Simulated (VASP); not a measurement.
# ScIr (Pm-3m) in VASP: single point with r2SCAN

Aim: the single point of ScIr with r2SCAN.

Program: VASP 6.6.1. These are calculated values, not measurements. Logs are shortened: lines on timing, memory, paths and dates and some standing lists are left out, and cuts for length are marked.

## (1) The cell of the first run

It takes space group Pm-3m (No. 221, cubic). Conventional cell: a = 3.212 Å, b = 3.212 Å, c = 3.212 Å, α = 90.00°, β = 90.00°, γ = 90.00°. Sc (site symmetry m-3m) has 8 Ir at 2.78 Å and 6 Sc at 3.21 Å within 3.7 Å. Within 3.7 Å of Ir (site symmetry m-3m) lie 8 Sc at 2.78 Å and 6 Ir at 3.21 Å.

## (2) Single point, r2SCAN

The input, POSCAR:

```
ScIr
1.0
    3.2120217473      0.0000000000      0.0000000000
    0.0000000000      3.2120217473      0.0000000000
    0.0000000000      0.0000000000      3.2120217473
Sc Ir
1 1
Direct
    0.5000000000      0.5000000000      0.5000000000
    0.0000000000      0.0000000000      0.0000000000
```

The input, INCAR.step1:

```
SYSTEM = ScIr
  PREC = Accurate
  ENCUT = 550
  ISMEAR = 0
  SIGMA = 0.1
  LREAL = .FALSE.
  LASPH = .TRUE.
  NELM = 120
  NBANDS = 21
  GGA = PE
  ALGO = Normal
  EDIFF = 1E-5
  LWAVE = .TRUE.
  LCHARG = .FALSE.
  GGA_COMPAT = .FALSE.
```

The input, INCAR.step2:

```
SYSTEM = ScIr
  PREC = Accurate
  ENCUT = 550
  EDIFF = 1E-6
  ISMEAR = 0
  SIGMA = 0.1
  LREAL = .FALSE.
  LASPH = .TRUE.
  NELM = 120
  ALGO = Normal
  ISIF = 2
  LWAVE = .FALSE.
  LCHARG = .FALSE.
  METAGGA = R2SCAN
  LMIXTAU = .TRUE.
  NBANDS = 21
  ISTART = 1
  GGA_COMPAT = .FALSE.
```

The input, KPOINTS:

```
regular mesh
0
G
  14 14 14
  0 0 0
```

Potentials or basis: VASP PAW PBE potentials, release 64 (Sc_sv, Ir_sv_GW).

Command:

```sh
$ cat potpaw_PBE.64/Sc_sv/POTCAR potpaw_PBE.64/Ir_sv_GW/POTCAR > POTCAR
$ cp INCAR.step1 INCAR
$ mpirun -np 1 vasp_std > vasp.out
$ cp INCAR.step2 INCAR
$ mpirun -np 1 vasp_std > vasp.out
```

OUTCAR:

```text
SYSTEM = ScIr
   PREC = Accurate
   ENCUT = 550
   EDIFF = 1E-6
   ISMEAR = 0
   LREAL = .FALSE.
   LASPH = .TRUE.
   NELM = 120
   ISIF = 2
   METAGGA = R2SCAN
   ISTART = 1

 ion  position               nearest neighbor table
   1  0.500  0.500  0.500-   2 2.78   2 2.78   2 2.78   2 2.78   2 2.78   2 2.78   2 2.78   2 2.78

   2  0.000  0.000  0.000-   1 2.78   1 2.78   1 2.78   1 2.78   1 2.78   1 2.78   1 2.78   1 2.78

  LATTYP: Found a simple cubic cell.
 ALAT       =     3.2120217473

  Lattice vectors:

 A1 = (   3.2120217473,   0.0000000000,   0.0000000000)
 A2 = (   0.0000000000,   3.2120217473,   0.0000000000)
 A3 = (   0.0000000000,   0.0000000000,   3.2120217473)

Analysis of symmetry for initial positions (statically):
=====================================================================
 Subroutine PRICEL returns:
 Original cell was already a primitive cell.

 Routine SETGRP: Setting up the symmetry group for a
 simple cubic supercell.

 Subroutine GETGRP returns: Found 48 space group operations
 (whereof 48 operations were pure point group operations)
 out of a pool of 48 trial point group operations.

The static configuration has the point symmetry O_h .

Analysis of symmetry for dynamics (positions and initial velocities):
=====================================================================
 Subroutine PRICEL returns:
 Original cell was already a primitive cell.

 Routine SETGRP: Setting up the symmetry group for a
 simple cubic supercell.

 Subroutine GETGRP returns: Found 48 space group operations
 (whereof 48 operations were pure point group operations)
 out of a pool of 48 trial point group operations.

The dynamic configuration has the point symmetry O_h .

 Subroutine INISYM returns: Found 48 space group operations
 (whereof 48 operations are pure point group operations),
 and found     1 'primitive' translations

----------------------------------------------------------------------------------------

                                     Primitive cell

  volume of cell :      33.1387

  direct lattice vectors                    reciprocal lattice vectors
     3.212021747  0.000000000  0.000000000     0.311330395  0.000000000  0.000000000
     0.000000000  3.212021747  0.000000000     0.000000000  0.311330395  0.000000000
     0.000000000  0.000000000  3.212021747     0.000000000  0.000000000  0.311330395

  length of vectors
     3.212021747  3.212021747  3.212021747     0.311330395  0.311330395  0.311330395

  position of ions in fractional coordinates (direct lattice)
     0.500000000  0.500000000  0.500000000
     0.000000000  0.000000000  0.000000000

  ion indices of the primitive-cell ions
   primitive index   ion index
                 1           1
                 2           2

----------------------------------------------------------------------------------------

 KPOINTS: regular mesh

Automatic generation of k-mesh.
 Grid dimensions read from file:
 generate k-points for:   14   14   14

 Generating k-lattice:

  Cartesian coordinates                     Fractional coordinates (reciprocal lattice)
     0.022237885  0.000000000  0.000000000     0.071428571  0.000000000  0.000000000
     0.000000000  0.022237885  0.000000000     0.000000000  0.071428571  0.000000000
     0.000000000  0.000000000  0.022237885     0.000000000  0.000000000  0.071428571

  Length of vectors
     0.022237885  0.022237885  0.022237885

  Shift w.r.t. Gamma in fractional coordinates (k-lattice)
     0.000000000  0.000000000  0.000000000

 Subroutine IBZKPT returns following result:
 ===========================================

 Found    120 irreducible k-points:

 Following reciprocal coordinates:
            Coordinates               Weight
  0.000000  0.000000  0.000000      1.000000
  0.071429  0.000000  0.000000      6.000000
  0.142857  0.000000  0.000000      6.000000
  0.214286  0.000000  0.000000      6.000000
  0.285714  0.000000  0.000000      6.000000
  0.357143  0.000000  0.000000      6.000000
[... 16 lines left out ...]
  0.285714  0.214286  0.000000     24.000000
  0.357143  0.214286  0.000000     24.000000
 [... further k-points ...]
   k-points           NKPTS =    120   k-points in BZ     NKDIM =    120   number of bands    NBANDS=     21
   number of dos      NEDOS =    301   number of ions     NIONS =      2
   total plane-waves  NPLWV =  21952
   dimension x,y,z NGX =    28 NGY =   28 NGZ =   28
   dimension x,y,z NGXF=    56 NGYF=   56 NGZF=   56
   ions per type =               1   1
   NGX,Y,Z   is equivalent  to a cutoff of  14.49, 14.49, 14.49 a.u.
   NGXF,Y,Z  is equivalent  to a cutoff of  28.98, 28.98, 28.98 a.u.
 SYSTEM =  ScIr
   PREC   = accura    normal or accurate (medium, high low for compatibility)
   ISTART =      1    job   : 0-new  1-cont  2-samecut
   ICHARG =      0    charge: 1-file 2-atom 10-const
   ISPIN  =      1    spin polarized calculation?
   LNONCOLLINEAR =      F non collinear calculations
   LSORBIT =      F    spin-orbit coupling
   LASPH  =      T    aspherical Exc in radial PAW
   ENCUT  =  550.0 eV  40.42 Ry    6.36 a.u.   6.14  6.14  6.14*2*pi/ulx,y,z
   NELM   =    120;   NELMIN=  2; NELMDL=  0     # of ELM steps
   EDIFF  = 0.1E-05   stopping-criterion for ELM
   LREAL  =      F    real-space projection
   EDIFFG = 0.1E-04   stopping-criterion for IOM
   NSW    =      0    number of steps for IOM
   IBRION =     -1    ionic relax: 0-MD 1-quasi-New 2-CG
   NFREE  =      0    steps in history (QN), initial steepest desc. (CG)
   ISIF   =      2    stress and relaxation
   ISYM   =      2    0-nonsym 1-usesym 2-fastsym
   POTIM  = 0.5000    time-step for ionic-motion
   TEBEG  =    0.0;   TEEND  =   0.0 temperature during run
   PSTRESS=    0.0 pullay stress
   NELECT =      28.0000    total number of electrons
   NUPDOWN=      -1.0000    fix difference up-down
   EMIN   =  10.00;   EMAX   =-10.00  energy-range for DOS
   EFERMI =   0.00;   METHOD = LEGACY
   ISMEAR =     0;   SIGMA  =   0.10  broadening in eV -4-tet -1-fermi 0-gaus
   EFERMI_NEDOS =   21; number of points for ismear=-14 and -15
   IALGO  =     38    algorithm
   IMIX   =      4    mixing-type and parameters
     AMIX     =   0.40;   BMIX     =  1.00
     AMIX_MAG =   1.60;   BMIX_MAG =  1.00
  volume/ion in A,a.u.               =      16.57       111.82
  Fermi-wavevector in a.u.,A,eV,Ry     =   1.547684  2.924699 32.590396  2.395327
  Thomas-Fermi vector in A             =   2.652742
   LORBIT       =      0    0 simple, 1 ext, 2 COOP (PROOUT), +10 PAW based schemes
   METAGGA = R2SCAN    functional components
   LHFCALC =     F    Hartree Fock is set to
   AEXX    =    0.0000 exact exchange contribution
   IVDW    =     0    specifies the selected vdW correction
   LEPSILON=     F    determine dielectric tensor
   LRPA    =     F    only Hartree local field effects (RPA)
 non-spin polarized calculation
 Gauss-broadening in eV      SIGMA  =   0.10
  energy-cutoff  :      550.00
  volume of cell :       33.14
 maximum number of plane-waves:       992
 NGX is ok and might be reduce to    28
   NGX = 13   NGY = 13   NGZ = 13

 number of electron      27.9999996 magnetization

 Free energy of the ion-electron system (eV)
  ---------------------------------------------------
  ext. energy  EPLUGINS =         0.00000000
  ---------------------------------------------------
  free energy    TOTEN  =       -66.49631790 eV

  energy without entropy =      -66.49285007  energy(sigma->0) =      -66.49458399

 E-fermi :   8.3835     XC(G=0): -13.5775

 val. band max:        8.3729756284   @ k =   0.5000   0.4286   0.3571
 cond. band min:       8.4119529260   @ k =   0.5000   0.4286   0.2857
 fundamental gap:      0.0389772977
 Fermi energy:         8.3835124024

 k-point     1 :       0.0000    0.0000    0.0000
  band No.  band energies     occupation
      1     -85.8774      2.00000
      2     -43.0234      2.00000
      3     -42.1063      2.00000
      4     -42.1063      2.00000
      5     -42.1063      2.00000
      6     -20.5842      2.00000
[... 13 lines left out ...]
     20      16.8214      0.00000
     21      16.8214      0.00000

 k-point     2 :       0.0714    0.0000    0.0000
  band No.  band energies     occupation
      1     -85.8777      2.00000
      2     -43.0251      2.00000
      3     -42.1072      2.00000
      4     -42.1064      2.00000
      5     -42.1064      2.00000
      6     -20.5998      2.00000
[... 13 lines left out ...]
     20      16.4277      0.00000
     21      17.2042      0.00000

 k-point     3 :       0.1429    0.0000    0.0000
  band No.  band energies     occupation
      1     -85.8774      2.00000
      2     -43.0299      2.00000
      3     -42.1084      2.00000
      4     -42.1055      2.00000
      5     -42.1055      2.00000
      6     -20.6432      2.00000
[... 13 lines left out ...]
     20      15.4864      0.00000
     21      18.1471      0.00000

 k-point     4 :       0.2143    0.0000    0.0000
  band No.  band energies     occupation
      1     -85.8770      2.00000
      2     -43.0370      2.00000
      3     -42.1098      2.00000
      4     -42.1042      2.00000
      5     -42.1042      2.00000
      6     -20.7053      2.00000
[... 13 lines left out ...]
     20      14.4305      0.00000
     21      19.3809      0.00000

 k-point     5 :       0.2857    0.0000    0.0000
  band No.  band energies     occupation
      1     -85.8765      2.00000
      2     -43.0451      2.00000
      3     -42.1112      2.00000
      4     -42.1025      2.00000
      5     -42.1025      2.00000
      6     -20.7735      2.00000
[... 13 lines left out ...]
     20      13.6674      0.00000
     21      20.7610      0.00000
[... 382 lines left out ...]
     20      13.4136      0.00000
     21      21.0684      0.00000

 k-point    22 :       0.2143    0.2143    0.0000
  band No.  band energies     occupation
      1     -85.8762      2.00000
      2     -43.0322      2.00000
      3     -42.1340      2.00000
      4     -42.1014      2.00000
      5     -42.1011      2.00000
      6     -20.7063      2.00000
[... 13 lines left out ...]
     20      15.4332      0.00000
     21      17.2781      0.00000

 k-point    23 :       0.2857    0.2143    0.0000
  band No.  band energies     occupation
      1     -85.8757      2.00000
      2     -43.0300      2.00000
      3     -42.1400      2.00000
      4     -42.1068      2.00000
      5     -42.0998      2.00000
      6     -20.7570      2.00000
[... 13 lines left out ...]
     20      14.6279      0.00000
     21      17.8019      0.00000

 k-point    24 :       0.3571    0.2143    0.0000
  band No.  band energies     occupation
      1     -85.8750      2.00000
      2     -43.0282      2.00000
      3     -42.1418      2.00000
      4     -42.1145      2.00000
      5     -42.0981      2.00000
      6     -20.8108      2.00000
[... 13 lines left out ...]
     20      13.8463      0.00000
     21      18.5955      0.00000

 [... further k-points ...]

------------------------ aborting loop because EDIFF is reached ----------------------------------------

  FORCE on cell =-STRESS in cart. coord.  units (eV):
  Direction    XX          YY          ZZ          XY          YZ          ZX
  --------------------------------------------------------------------------------------
  -------------------------------------------------------------------------------------
  Total       -0.0139371     -0.0139371     -0.0139371     -0.0000000      0.0000000      0.0000000
  in kB       -0.6738239     -0.6738239     -0.6738239     -0.0000000      0.0000000      0.0000000
  external PRESSURE =      -0.6738239 kB  Pullay stress =       0.0000000 kB

 VOLUME and BASIS-vectors are now :
 -----------------------------------------------------------------------------
  energy-cutoff  :      550.00
  volume of cell :       33.14
      direct lattice vectors                 reciprocal lattice vectors
     3.212021747  0.000000000  0.000000000     0.311330395  0.000000000  0.000000000
     0.000000000  3.212021747  0.000000000     0.000000000  0.311330395  0.000000000
     0.000000000  0.000000000  3.212021747     0.000000000  0.000000000  0.311330395

 POSITION                                       TOTAL-FORCE (eV/Angst)
 -----------------------------------------------------------------------------------
      1.60601      1.60601      1.60601         0.000000      0.000000      0.000000
      0.00000      0.00000      0.00000         0.000000      0.000000      0.000000
 -----------------------------------------------------------------------------------
    total drift:                                0.000000      0.000000      0.000000

  FREE ENERGIE OF THE ION-ELECTRON SYSTEM (eV)
  ---------------------------------------------------
  free  energy   TOTEN  =       -66.4963178978 eV

  energy  without entropy=      -66.4928500742  energy(sigma->0) =      -66.49458399
```

Run time: 3 min. Hardware: 1 thread of Intel Xeon 6975P-C (Granite Rapids), shared host; peak memory 0.25 GiB.

What came out:

* Free energy: -66.4963 eV
* Pressure: -0.1 GPa
* Band gap on the k mesh: zero (bands 14 and 15 overlap by 0.59 eV)

Caveat: the PAW data sets were made with another functional, which shifts forces and pressure a little; spin-orbit coupling is left out, which moves the levels of the heavy elements.
